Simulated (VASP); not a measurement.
# LaB2Rh3 (P6/mmm) in VASP: single point with PBEsol

Aim: the single point of LaB2Rh3 with PBEsol.

All numbers are computed with VASP 6.6.1; they aren't measurements. Logs are shortened: lines on timing, memory, paths and dates and some standing lists are left out, and cuts for length are marked.

### Step 1. The cell of the first run

It takes space group P6/mmm (No. 191, hexagonal). The conventional cell has a = 5.433 Å, b = 5.433 Å, c = 3.134 Å, α = 90.00°, β = 90.00°, γ = 120.00°. La (site symmetry 6/mmm) has 2 La at 3.13 Å and 12 Rh at 3.14 Å and 6 B at 3.14 Å within 4.1 Å. B (site symmetry -6m2) has 6 Rh at 2.22 Å within 2.9 Å. Within 2.9 Å of Rh (site symmetry mmm) lie 4 B at 2.22 Å and 4 Rh at 2.72 Å.

### Step 2. Single point, PBEsol

INCAR

```
SYSTEM = LaB2Rh3
ALGO = Normal
EDIFF = 1E-6
ENCUT = 500
GGA = PS
GGA_COMPAT = .FALSE.
ISIF = 2
ISMEAR = 0
LASPH = .TRUE.
LCHARG = .TRUE.
LELF = .TRUE.
LMAXMIX = 6
LREAL = .FALSE.
LVHAR = .TRUE.
LWAVE = .FALSE.
NBANDS = 40
NELM = 200
PREC = Accurate
SIGMA = 0.05
```

KPOINTS

```
k-points
0
G
  6 6 10
  0 0 0
```

POSCAR

```
LaB2Rh3
1.0
    5.4330930036     -0.0000000029      0.0000000000
   -2.7165464993      4.7051965637      0.0000000000
    0.0000000000      0.0000000000      3.1344620847
La B Rh
1 2 3
Direct
    0.0000000000      0.0000000000      0.0000000000
    0.3333333333      0.6666666667      0.0000000000
    0.6666666667      0.3333333333      0.0000000000
    0.5000000000      0.0000000000      0.5000000000
    0.5000000000      0.5000000000      0.5000000000
    0.0000000000      0.5000000000      0.5000000000
```

Potentials or basis: VASP PAW PBE potentials, release 64 (La, B, Rh_pv).

Run with:

```sh
cat potpaw_PBE.64/La/POTCAR potpaw_PBE.64/B/POTCAR potpaw_PBE.64/Rh_pv/POTCAR > POTCAR
mpirun -np 1 vasp_std > vasp.out
```

OUTCAR:

```text
SYSTEM = LaB2Rh3
   EDIFF = 1E-6
   ENCUT = 500
   GGA = PS
   ISIF = 2
   ISMEAR = 0
   LASPH = .TRUE.
   LREAL = .FALSE.
   NELM = 200
   PREC = Accurate

 ion  position               nearest neighbor table
   1  0.000  0.000  0.000-   4 3.14   4 3.14   4 3.14   4 3.14   5 3.14   5 3.14   5 3.14   5 3.14
                             6 3.14   6 3.14   6 3.14   6 3.14
   2  0.333  0.667  0.000-   6 2.22   6 2.22   4 2.22   4 2.22   5 2.22   5 2.22
   3  0.667  0.333  0.000-   6 2.22   6 2.22   4 2.22   4 2.22   5 2.22   5 2.22
   4  0.500  0.000  0.500-   2 2.22   3 2.22   2 2.22   3 2.22   6 2.72   6 2.72   5 2.72   5 2.72
                             1 3.14   1 3.14   1 3.14   1 3.14
   5  0.500  0.500  0.500-   2 2.22   3 2.22   2 2.22   3 2.22   6 2.72   6 2.72   4 2.72   4 2.72
                             1 3.14   1 3.14   1 3.14   1 3.14
   6  0.000  0.500  0.500-   2 2.22   3 2.22   2 2.22   3 2.22   5 2.72   5 2.72   4 2.72   4 2.72
                             1 3.14   1 3.14   1 3.14   1 3.14

  LATTYP: Found a hexagonal cell.
 ALAT       =     5.4330930036
 C/A-ratio  =     0.5769203808

  Lattice vectors:

 A1 = (   5.4330930036,  -0.0000000029,   0.0000000000)
 A2 = (  -2.7165464993,   4.7051965637,   0.0000000000)
 A3 = (   0.0000000000,   0.0000000000,   3.1344620847)

Analysis of symmetry for initial positions (statically):
=====================================================================
 Subroutine PRICEL returns:
 Original cell was already a primitive cell.

 Routine SETGRP: Setting up the symmetry group for a
 hexagonal supercell.

 Subroutine GETGRP returns: Found 24 space group operations
 (whereof 24 operations were pure point group operations)
 out of a pool of 24 trial point group operations.

The static configuration has the point symmetry D_6h.

Analysis of symmetry for dynamics (positions and initial velocities):
=====================================================================
 Subroutine PRICEL returns:
 Original cell was already a primitive cell.

 Routine SETGRP: Setting up the symmetry group for a
 hexagonal supercell.

 Subroutine GETGRP returns: Found 24 space group operations
 (whereof 24 operations were pure point group operations)
 out of a pool of 24 trial point group operations.

The dynamic configuration has the point symmetry D_6h.

 Subroutine INISYM returns: Found 24 space group operations
 (whereof 24 operations are pure point group operations),
 and found     1 'primitive' translations

----------------------------------------------------------------------------------------
[... 107 lines left out ...]
   ISIF   =      2    stress and relaxation
   ISYM   =      2    0-nonsym 1-usesym 2-fastsym
   POTIM  = 0.5000    time-step for ionic-motion
   TEBEG  =    0.0;   TEEND  =   0.0 temperature during run
   PSTRESS=    0.0 pullay stress
   NELECT =      62.0000    total number of electrons
   NUPDOWN=      -1.0000    fix difference up-down
   EMIN   =  10.00;   EMAX   =-10.00  energy-range for DOS
   EFERMI =   0.00;   METHOD = LEGACY
   ISMEAR =     0;   SIGMA  =   0.05  broadening in eV -4-tet -1-fermi 0-gaus
   EFERMI_NEDOS =   21; number of points for ismear=-14 and -15
   IALGO  =     38    algorithm
   IMIX   =      4    mixing-type and parameters
     AMIX     =   0.40;   BMIX     =  1.00
     AMIX_MAG =   1.60;   BMIX_MAG =  1.00
  volume/ion in A,a.u.               =      13.35        90.12
  Fermi-wavevector in a.u.,A,eV,Ry     =   1.502944  2.840152 30.733386  2.258840
  Thomas-Fermi vector in A             =   2.614118
   LORBIT       =      0    0 simple, 1 ext, 2 COOP (PROOUT), +10 PAW based schemes
   GGA     = PS    functional components
   LHFCALC =     F    Hartree Fock is set to
   AEXX    =    0.0000 exact exchange contribution
   IVDW    =     0    specifies the selected vdW correction
   LEPSILON=     F    determine dielectric tensor
   LRPA    =     F    only Hartree local field effects (RPA)
 non-spin polarized calculation
 Gauss-broadening in eV      SIGMA  =   0.05
  energy-cutoff  :      500.00
  volume of cell :       80.13
 maximum number of plane-waves:      2060
 NGX is ok and might be reduce to    40
   NGX = 19   NGY = 19   NGZ = 11

 number of electron      61.9999986 magnetization

 Free energy of the ion-electron system (eV)
  ---------------------------------------------------
  ext. energy  EPLUGINS =         0.00000000
  ---------------------------------------------------
  free energy    TOTEN  =       -48.07112132 eV

  energy without entropy =      -48.06871160  energy(sigma->0) =      -48.06991646

 E-fermi :  11.0310     XC(G=0): -12.9803

 val. band max:       11.0077910429   @ k =   0.0000   0.0000   0.3000
 cond. band min:      11.1064566673   @ k =   0.1667  -0.0000   0.2000
 fundamental gap:      0.0986656244
 Fermi energy:        11.0309966412

 k-point     1 :       0.0000    0.0000    0.0000
  band No.  band energies     occupation
      1     -35.9685      2.00000
      2     -35.5917      2.00000
      3     -35.5917      2.00000
      4     -35.4852      2.00000
      5     -35.4253      2.00000
      6     -35.4253      2.00000
[... 1021 lines left out ...]
     39      14.2261      0.00000
     40      14.2554      0.00000

 [... further k-points ...]

------------------------ aborting loop because EDIFF is reached ----------------------------------------

  FORCE on cell =-STRESS in cart. coord.  units (eV):
  Direction    XX          YY          ZZ          XY          YZ          ZX
  --------------------------------------------------------------------------------------
  -------------------------------------------------------------------------------------
  Total       -0.0130944     -0.0130944      0.0271775      0.0000000     -0.0000000      0.0000000
  in kB       -0.2618232     -0.2618232      0.5434157      0.0000000     -0.0000000      0.0000000
  external PRESSURE =       0.0065898 kB  Pullay stress =       0.0000000 kB

 VOLUME and BASIS-vectors are now :
 -----------------------------------------------------------------------------
  energy-cutoff  :      500.00
  volume of cell :       80.13
      direct lattice vectors                 reciprocal lattice vectors
     5.433093004 -0.000000003  0.000000000     0.184057221  0.106265486  0.000000000
    -2.716546499  4.705196564  0.000000000     0.000000000  0.212530972  0.000000000
     0.000000000  0.000000000  3.134462085     0.000000000  0.000000000  0.319034007

 POSITION                                       TOTAL-FORCE (eV/Angst)
 -----------------------------------------------------------------------------------
      0.00000      0.00000      0.00000         0.000000      0.000000      0.000000
      0.00000      3.13680      0.00000        -0.000000     -0.000000      0.000000
      2.71655      1.56840      0.00000         0.000000     -0.000000     -0.000000
      2.71655     -0.00000      1.56723         0.000000      0.000000      0.000000
      1.35827      2.35260      1.56723         0.000000      0.000000      0.000000
     -1.35827      2.35260      1.56723         0.000000      0.000000      0.000000
 -----------------------------------------------------------------------------------
    total drift:                               -0.000000      0.000000     -0.000000

  FREE ENERGIE OF THE ION-ELECTRON SYSTEM (eV)
  ---------------------------------------------------
  free  energy   TOTEN  =       -48.0711213240 eV

  energy  without entropy=      -48.0687116018  energy(sigma->0) =      -48.06991646
```

stdout:

```text
POSCAR found type information on POSCAR LaB Rh
 POSCAR found :  3 types and       6 ions
 scaLAPACK will be used
 -----------------------------------------------------------------------------
|                                                                             |
|                                                                             |
|     You enforced a specific xc type in the INCAR file but a different       |
|     I HOPE YOU KNOW WHAT YOU ARE DOING!                                     |
|                                                                             |
 -----------------------------------------------------------------------------

 LDA part: xc-table for (Slater+PW92), standard interpolation
 POSCAR, INCAR and KPOINTS ok, starting setup
 FFT: planning ... GRIDC
 FFT: planning ... GRID_SOFT
 FFT: planning ... GRID
 WAVECAR not read
 entering main loop
```

Run time: 3.6 min. Hardware: 1 thread of Intel Xeon (Emerald Rapids), shared host; peak memory 0.27 GiB.

What came out:

* Free energy: -48.0711 eV
* Pressure: 0.0 GPa
* Band gap on the k mesh: zero (bands 31 and 32 overlap by 1.29 eV)

Caveat: the PAW data sets were made with another functional, which shifts forces and pressure a little; spin-orbit coupling is left out, which moves the levels of the heavy elements.

The gap in the log of VASP goes by the Fermi energy; the results here count the filled bands.